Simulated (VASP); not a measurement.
# TmN (F-43m) in VASP: a series of runs

The runs below take TmN through single point, relaxation of cell and atoms, with PBE.

Everything below comes from runs of VASP 6.6.1. Logs are shortened: lines on timing, memory, paths and dates and some standing lists are left out, and cuts for length are marked.

**1. The cell of the first run**

Symmetry: F-43m, No. 216, cubic system. Conventional cell: a = 5.163 Å, b = 5.163 Å, c = 5.163 Å, α = 90.00°, β = 90.00°, γ = 90.00°. Tm (site symmetry -43m) has 4 N at 2.24 Å within 3.0 Å. Within 3.0 Å of N (site symmetry -43m) lie 4 Tm at 2.24 Å.

The cell was generated, and may not be a known phase.

**2. Single point, PBE**

INCAR reads:

```
  PREC = Accurate
  ENCUT = 600
  EDIFF = 1E-6
  ISMEAR = 0
  SIGMA = 0.02
  LREAL = F
  LASPH = T
  NELM = 200
  ALGO = Normal
  ISIF = 2
  LWAVE = F
  LCHARG = F
  GGA = PE
  NBANDS = 21
  GGA_COMPAT = F
  LMAXMIX = 6
```

KPOINTS reads:

```
regular mesh
0
Gamma
  10 10 10
```

POSCAR reads:

```
TmN
1.0
    0.0000000000      2.5813237901      2.5813237901
    2.5813237901      0.0000000000      2.5813237901
    2.5813237901      2.5813237901      0.0000000000
Tm N
1 1
Direct
    0.0000000000      0.0000000000      0.0000000000
    0.7500000000      0.7500000000      0.7500000000
```

Potentials or basis: VASP PAW PBE potentials, release 64 (Tm, N).

Launch:

```console
> cat potpaw_PBE.64/Tm/POTCAR potpaw_PBE.64/N/POTCAR > POTCAR
> mpirun -np 1 vasp_std > vasp.out
```

OUTCAR:

```text
PREC = Accurate
   ENCUT = 600
   EDIFF = 1E-6
   ISMEAR = 0
   LREAL = F
   LASPH = T
   NELM = 200
   ISIF = 2
   GGA = PE

 ion  position               nearest neighbor table
   1  0.000  0.000  0.000-   2 2.24   2 2.24   2 2.24   2 2.24
   2  0.750  0.750  0.750-   1 2.24   1 2.24   1 2.24   1 2.24

  LATTYP: Found a face centered cubic cell.
 ALAT       =     5.1626475802

  Lattice vectors:

 A1 = (   0.0000000000,   2.5813237901,   2.5813237901)
 A2 = (   2.5813237901,   0.0000000000,   2.5813237901)
 A3 = (   2.5813237901,   2.5813237901,   0.0000000000)

Analysis of symmetry for initial positions (statically):
=====================================================================
 Subroutine PRICEL returns:
 Original cell was already a primitive cell.

 Routine SETGRP: Setting up the symmetry group for a
 face centered cubic supercell.

 Subroutine GETGRP returns: Found 24 space group operations
 (whereof 24 operations were pure point group operations)
 out of a pool of 48 trial point group operations.

The static configuration has the point symmetry T_d .

Analysis of symmetry for dynamics (positions and initial velocities):
=====================================================================
 Subroutine PRICEL returns:
 Original cell was already a primitive cell.

 Routine SETGRP: Setting up the symmetry group for a
 face centered cubic supercell.

 Subroutine GETGRP returns: Found 24 space group operations
 (whereof 24 operations were pure point group operations)
 out of a pool of 48 trial point group operations.

The dynamic configuration has the point symmetry T_d .

 Subroutine INISYM returns: Found 24 space group operations
 (whereof 24 operations are pure point group operations),
 and found     1 'primitive' translations

----------------------------------------------------------------------------------------

                                     Primitive cell

  volume of cell :      34.3999

  direct lattice vectors                    reciprocal lattice vectors
     0.000000000  2.581323790  2.581323790    -0.193699063  0.193699063  0.193699063
     2.581323790  0.000000000  2.581323790     0.193699063 -0.193699063  0.193699063
     2.581323790  2.581323790  0.000000000     0.193699063  0.193699063 -0.193699063

  length of vectors
     3.650543113  3.650543113  3.650543113     0.335496619  0.335496619  0.335496619

  position of ions in fractional coordinates (direct lattice)
     0.000000000  0.000000000  0.000000000
     0.750000000  0.750000000  0.750000000

  ion indices of the primitive-cell ions
   primitive index   ion index
                 1           1
                 2           2

----------------------------------------------------------------------------------------

 KPOINTS: regular mesh

Automatic generation of k-mesh.
 Grid dimensions read from file:
 generate k-points for:   10   10   10

 Generating k-lattice:

  Cartesian coordinates                     Fractional coordinates (reciprocal lattice)
    -0.019369906  0.019369906  0.019369906     0.100000000  0.000000000  0.000000000
     0.019369906 -0.019369906  0.019369906     0.000000000  0.100000000  0.000000000
     0.019369906  0.019369906 -0.019369906     0.000000000  0.000000000  0.100000000

  Length of vectors
     0.033549662  0.033549662  0.033549662

  Shift w.r.t. Gamma in fractional coordinates (k-lattice)
     0.000000000  0.000000000  0.000000000

 Subroutine IBZKPT returns following result:
 ===========================================

 Found     47 irreducible k-points:

 Following reciprocal coordinates:
            Coordinates               Weight
  0.000000  0.000000  0.000000      1.000000
  0.100000  0.000000  0.000000      8.000000
  0.200000  0.000000  0.000000      8.000000
  0.300000  0.000000  0.000000      8.000000
  0.400000  0.000000  0.000000      8.000000
  0.500000  0.000000  0.000000      4.000000
[... 16 lines left out ...]
  0.300000  0.300000  0.000000      6.000000
  0.400000  0.300000  0.000000     24.000000
 [... further k-points ...]
   k-points           NKPTS =     47   k-points in BZ     NKDIM =     47   number of bands    NBANDS=     21
   number of dos      NEDOS =    301   number of ions     NIONS =      2
   total plane-waves  NPLWV =  27000
   dimension x,y,z NGX =    30 NGY =   30 NGZ =   30
   dimension x,y,z NGXF=    60 NGYF=   60 NGZF=   60
   ions per type =               1   1
   NGX,Y,Z   is equivalent  to a cutoff of  13.66, 13.66, 13.66 a.u.
   NGXF,Y,Z  is equivalent  to a cutoff of  27.32, 27.32, 27.32 a.u.
 SYSTEM =  unknown system
   PREC   = accura    normal or accurate (medium, high low for compatibility)
   ISTART =      0    job   : 0-new  1-cont  2-samecut
   ICHARG =      2    charge: 1-file 2-atom 10-const
   ISPIN  =      1    spin polarized calculation?
   LNONCOLLINEAR =      F non collinear calculations
   LSORBIT =      F    spin-orbit coupling
   LASPH  =      T    aspherical Exc in radial PAW
   ENCUT  =  600.0 eV  44.10 Ry    6.64 a.u.   7.29  7.29  7.29*2*pi/ulx,y,z
   NELM   =    200;   NELMIN=  2; NELMDL= -5     # of ELM steps
   EDIFF  = 0.1E-05   stopping-criterion for ELM
   LREAL  =      F    real-space projection
   EDIFFG = 0.1E-04   stopping-criterion for IOM
   NSW    =      0    number of steps for IOM
   IBRION =     -1    ionic relax: 0-MD 1-quasi-New 2-CG
   NFREE  =      0    steps in history (QN), initial steepest desc. (CG)
   ISIF   =      2    stress and relaxation
   ISYM   =      2    0-nonsym 1-usesym 2-fastsym
   POTIM  = 0.5000    time-step for ionic-motion
   TEBEG  =    0.0;   TEEND  =   0.0 temperature during run
   PSTRESS=    0.0 pullay stress
   NELECT =      28.0000    total number of electrons
   NUPDOWN=      -1.0000    fix difference up-down
   EMIN   =  10.00;   EMAX   =-10.00  energy-range for DOS
   EFERMI =   0.00;   METHOD = LEGACY
   ISMEAR =     0;   SIGMA  =   0.02  broadening in eV -4-tet -1-fermi 0-gaus
   EFERMI_NEDOS =   21; number of points for ismear=-14 and -15
   IALGO  =     38    algorithm
   IMIX   =      4    mixing-type and parameters
     AMIX     =   0.40;   BMIX     =  1.00
     AMIX_MAG =   1.60;   BMIX_MAG =  1.00
  volume/ion in A,a.u.               =      17.20       116.07
  Fermi-wavevector in a.u.,A,eV,Ry     =   1.528534  2.888510 31.788861  2.336415
  Thomas-Fermi vector in A             =   2.636279
   LORBIT       =      0    0 simple, 1 ext, 2 COOP (PROOUT), +10 PAW based schemes
   GGA     = PE    functional components
   LHFCALC =     F    Hartree Fock is set to
   AEXX    =    0.0000 exact exchange contribution
   IVDW    =     0    specifies the selected vdW correction
   LEPSILON=     F    determine dielectric tensor
   LRPA    =     F    only Hartree local field effects (RPA)
 non-spin polarized calculation
 Gauss-broadening in eV      SIGMA  =   0.02
  energy-cutoff  :      600.00
  volume of cell :       34.40
 maximum number of plane-waves:      1167
 NGX is ok and might be reduce to    30
   NGX = 15   NGY = 15   NGZ = 15

 number of electron      27.9999996 magnetization

 Free energy of the ion-electron system (eV)
  ---------------------------------------------------
  ext. energy  EPLUGINS =         0.00000000
  ---------------------------------------------------
  free energy    TOTEN  =       -13.95016553 eV

  energy without entropy =      -13.94792005  energy(sigma->0) =      -13.94904279

 E-fermi :   1.7560     XC(G=0): -10.7276

 val. band max:        1.7555236298   @ k =   0.3000   0.2000   0.0000
 cond. band min:       1.7604341168   @ k =  -0.4000   0.4000   0.2000
 fundamental gap:      0.0049104870
 Fermi energy:         1.7559940322

 k-point     1 :       0.0000    0.0000    0.0000
  band No.  band energies     occupation
      1     -47.1818      2.00000
      2     -20.2010      2.00000
      3     -20.2010      2.00000
      4     -20.2010      2.00000
      5     -11.2076      2.00000
      6      -0.5116      2.00000
[... 13 lines left out ...]
     20      11.2035      0.00000
     21      11.2035      0.00000

 k-point     2 :       0.1000    0.0000    0.0000
  band No.  band energies     occupation
      1     -47.1790      2.00000
      2     -20.2722      2.00000
      3     -20.2088      2.00000
      4     -20.2088      2.00000
      5     -11.0978      2.00000
      6      -0.6810      2.00000
[... 13 lines left out ...]
     20      11.5054      0.00000
     21      11.5054      0.00000

 k-point     3 :       0.2000    0.0000    0.0000
  band No.  band energies     occupation
      1     -47.1717      2.00000
      2     -20.4513      2.00000
      3     -20.2292      2.00000
      4     -20.2292      2.00000
      5     -10.8268      2.00000
      6      -0.9144      2.00000
[... 13 lines left out ...]
     20      11.8964      0.00000
     21      11.8964      0.00000

 k-point     4 :       0.3000    0.0000    0.0000
  band No.  band energies     occupation
      1     -47.1627      2.00000
      2     -20.6596      2.00000
      3     -20.2542      2.00000
      4     -20.2542      2.00000
      5     -10.5263      2.00000
      6      -0.9240      2.00000
[... 13 lines left out ...]
     20      11.7135      0.00000
     21      11.7135      0.00000

 k-point     5 :       0.4000    0.0000    0.0000
  band No.  band energies     occupation
      1     -47.1554      2.00000
      2     -20.8189      2.00000
      3     -20.2742      2.00000
      4     -20.2742      2.00000
      5     -10.3127      2.00000
      6      -0.7342      2.00000
[... 13 lines left out ...]
     20      11.0341      0.00000
     21      11.0341      0.00000
[... 382 lines left out ...]
     20      11.5791      0.00000
     21      11.9977      0.00000

 k-point    22 :      -0.2000    0.2000    0.0000
  band No.  band energies     occupation
      1     -47.1596      2.00000
      2     -20.6414      2.00000
      3     -20.3678      2.00000
      4     -20.2524      2.00000
      5     -10.4061      2.00000
      6      -0.9543      2.00000
[... 13 lines left out ...]
     20      11.6275      0.00000
     21      12.3064      0.00000

 k-point    23 :       0.3000    0.3000    0.0000
  band No.  band energies     occupation
      1     -47.1564      2.00000
      2     -20.6738      2.00000
      3     -20.3376      2.00000
      4     -20.3376      2.00000
      5     -10.2933      2.00000
      6      -1.5706      2.00000
[... 13 lines left out ...]
     20      11.2170      0.00000
     21      11.2170      0.00000

 k-point    24 :       0.4000    0.3000    0.0000
  band No.  band energies     occupation
      1     -47.1506      2.00000
      2     -20.7645      2.00000
      3     -20.3815      2.00000
      4     -20.3610      2.00000
      5     -10.1160      2.00000
      6      -1.5389      2.00000
[... 13 lines left out ...]
     20      10.9906      0.00000
     21      11.6167      0.00000

 [... further k-points ...]

------------------------ aborting loop because EDIFF is reached ----------------------------------------

  FORCE on cell =-STRESS in cart. coord.  units (eV):
  Direction    XX          YY          ZZ          XY          YZ          ZX
  --------------------------------------------------------------------------------------
  -------------------------------------------------------------------------------------
  Total        0.2723498      0.2723498      0.2723498      0.0000000     -0.0000000      0.0000000
  in kB       12.6847011     12.6847011     12.6847011      0.0000000     -0.0000000      0.0000000
  external PRESSURE =      12.6847011 kB  Pullay stress =       0.0000000 kB

 VOLUME and BASIS-vectors are now :
 -----------------------------------------------------------------------------
  energy-cutoff  :      600.00
  volume of cell :       34.40
      direct lattice vectors                 reciprocal lattice vectors
     0.000000000  2.581323790  2.581323790    -0.193699063  0.193699063  0.193699063
     2.581323790  0.000000000  2.581323790     0.193699063 -0.193699063  0.193699063
     2.581323790  2.581323790  0.000000000     0.193699063  0.193699063 -0.193699063

 POSITION                                       TOTAL-FORCE (eV/Angst)
 -----------------------------------------------------------------------------------
      0.00000      0.00000      0.00000        -0.000000     -0.000000     -0.000000
      3.87199      3.87199      3.87199         0.000000      0.000000      0.000000
 -----------------------------------------------------------------------------------
    total drift:                                0.000000      0.000000      0.000000

  FREE ENERGIE OF THE ION-ELECTRON SYSTEM (eV)
  ---------------------------------------------------
  free  energy   TOTEN  =       -13.9501655318 eV

  energy  without entropy=      -13.9479200464  energy(sigma->0) =      -13.94904279
```

Wall time 1.9 min (1 thread of Intel Xeon (Emerald Rapids), shared host); peak memory 0.21 GiB.

Results:

```yaml
Free_energy: -13.9502 eV
Pressure: 1.3 GPa
Band_gap_on_the_k_mesh: zero (bands 14 and 15 overlap by 0.38 eV)
```

Levels at points of the mesh, in eV from the Fermi level:
```tsv
k point	band 11	band 12	band 13	band 14	band 15	band 16	band 17	band 18
(0.00, 0.00, 0.00)	-0.22	-0.22	-0.15	-0.15	-0.15	2.16	6.27	6.27
(0.50, 0.00, 0.00)	-0.27	-0.27	-0.22	-0.09	-0.09	4.65	6.44	6.44
(0.50, 0.50, 0.00)	-0.26	-0.26	-0.24	0.23	0.23	2.42	5.30	8.24
```

Caveat: spin-orbit coupling is left out, which moves the levels of the heavy elements; the run has no spin polarisation; semilocal functionals describe open f shells poorly, which spoils levels, moments and volumes. Spin polarisation is off, so any magnetic state and its effect on volume and gap are missing.

**3. Relaxation of cell and atoms, PBE**

This run uses another cell than the first one, of 17.06 Å³/atom.

INCAR reads:

```
PREC = Accurate
ENCUT = 600
EDIFF = 1E-7
ISMEAR = 0
SIGMA = 0.02
LREAL = F
LASPH = T
NELM = 200
ALGO = Normal
ISIF = 3
LWAVE = F
LCHARG = F
GGA = PE
IBRION = 2
NSW = 100
EDIFFG = -0.01
GGA_COMPAT = F
NELMIN = 4
LMAXMIX = 6
```

KPOINTS is that of step 2.

POSCAR reads:

```
TmN
1.0
    0.0000000000      2.5742520500      2.5742520500
    2.5742520500      0.0000000000      2.5742520500
    2.5742520500      2.5742520500      0.0000000000
Tm N
1 1
Direct
    0.0000000000      0.0000000000      0.0000000000
    0.7500000000      0.7500000000      0.7500000000
```

Potentials or basis: VASP PAW PBE potentials, release 64 (Tm, N).

Launch:

```console
> cat potpaw_PBE.64/Tm/POTCAR potpaw_PBE.64/N/POTCAR > POTCAR
> mpirun -np 1 vasp_std > vasp.out
```

OUTCAR:

```text
PREC = Accurate
   ENCUT = 600
   EDIFF = 1E-7
   ISMEAR = 0
   LREAL = F
   LASPH = T
   NELM = 200
   ISIF = 3
   GGA = PE
   IBRION = 2
   NSW = 100
   EDIFFG = -0.01
   NELMIN = 4

 ion  position               nearest neighbor table
   1  0.000  0.000  0.000-   2 2.23   2 2.23   2 2.23   2 2.23
   2  0.750  0.750  0.750-   1 2.23   1 2.23   1 2.23   1 2.23

  LATTYP: Found a face centered cubic cell.
 ALAT       =     5.1485041000

  Lattice vectors:

 A1 = (   0.0000000000,   2.5742520500,   2.5742520500)
 A2 = (   2.5742520500,   0.0000000000,   2.5742520500)
 A3 = (   2.5742520500,   2.5742520500,   0.0000000000)

Analysis of symmetry for initial positions (statically):
=====================================================================
[... 252 lines left out ...]
  free energy    TOTEN  =       -13.95053241 eV

  energy without entropy =      -13.94827303  energy(sigma->0) =      -13.94940272

 E-fermi :   1.7073     XC(G=0): -10.6843

 val. band max:        1.7067333131   @ k =   0.3000   0.2000   0.0000
 cond. band min:       1.7113931537   @ k =  -0.4000   0.4000   0.2000
 fundamental gap:      0.0046598406
 Fermi energy:         1.7073035995

 k-point     1 :       0.0000    0.0000    0.0000
  band No.  band energies     occupation
      1     -47.2356      2.00000
      2     -20.2574      2.00000
      3     -20.2574      2.00000
      4     -20.2574      2.00000
      5     -11.2206      2.00000
      6      -0.5242      2.00000
[... 481 lines left out ...]
      5     -10.1506      2.00000
      6      -1.5491      2.00000
[... 10 lines left out ...]
     17       7.2694      0.00000
     18       9.2749      0.00000

 [... further k-points ...]

------------------------ aborting loop because EDIFF is reached ----------------------------------------

  FORCE on cell =-STRESS in cart. coord.  units (eV):
  Direction    XX          YY          ZZ          XY          YZ          ZX
  --------------------------------------------------------------------------------------
  -------------------------------------------------------------------------------------
  Total       -0.0074426     -0.0074426     -0.0074426      0.0000000      0.0000000     -0.0000000
  in kB       -0.3437932     -0.3437932     -0.3437932      0.0000000      0.0000000     -0.0000000
  external PRESSURE =      -0.3437932 kB  Pullay stress =       0.0000000 kB
[... 17 lines left out ...]
  FREE ENERGIE OF THE ION-ELECTRON SYSTEM (eV)
  ---------------------------------------------------
  free  energy   TOTEN  =       -13.9505324114 eV

  energy  without entropy=      -13.9482730331  energy(sigma->0) =      -13.94940272

 reached required accuracy - stopping structural energy minimisation
```

CONTCAR:

```text
TmN
   1.00000000000000
     0.0000000000000000    2.5884235609308659    2.5884235609308659
     2.5884235609308659    0.0000000000000000    2.5884235609308659
     2.5884235609308659    2.5884235609308659   -0.0000000000000000
  Tm              N
     1     1
Direct
     0.0000000000000000    0.0000000000000000    0.0000000000000000
     0.7500000000000000    0.7500000000000000    0.7500000000000000

  0.00000000E+00  0.00000000E+00  0.00000000E+00
  0.00000000E+00  0.00000000E+00  0.00000000E+00
```

Wall time 6.7 min (1 thread of Intel Xeon (Emerald Rapids), shared host); peak memory 0.22 GiB.

What came out:

```yaml
Free_energy: -13.9505 eV
Relaxed_volume: 17.34 Å³/atom
Relaxed_cell: a = 3.661 Å, b = 3.661 Å, c = 3.661 Å, α = 60.00°, β = 60.00°, γ = 60.00°
Space_group_after_relaxing_to_0.1_Å: F-43m (No. 216)
Energy_gained_by_relaxing: 1.4 meV/atom
Ionic_steps: 3
Pressure_after_relaxing: 0.0 GPa
Band_gap_on_the_k_mesh: zero (bands 14 and 15 overlap by 0.38 eV)
```

The path:
```tsv
step	energy change (eV)	largest force (eV/Å)	pressure (GPa)	volume (Å³)
1	0.0000	0.0000	1.57	34.12
2	-0.0022	0.0000	-0.78	34.95
3	-0.0029	0.0000	-0.03	34.68
```

Final structure:
```
Tm N
1.0
     0.00000    2.58842    2.58842
     2.58842    0.00000    2.58842
     2.58842    2.58842    0.00000
Tm N
1 1
Direct
  0.00000 0.00000 0.00000
  0.75000 0.75000 0.75000
```

Caveat: spin-orbit coupling is left out, which moves the levels of the heavy elements; the run has no spin polarisation; semilocal functionals describe open f shells poorly, which spoils levels, moments and volumes. With open d or f shells a metallic result of PBE can be an artefact of self-interaction; +U or a hybrid may open a gap.
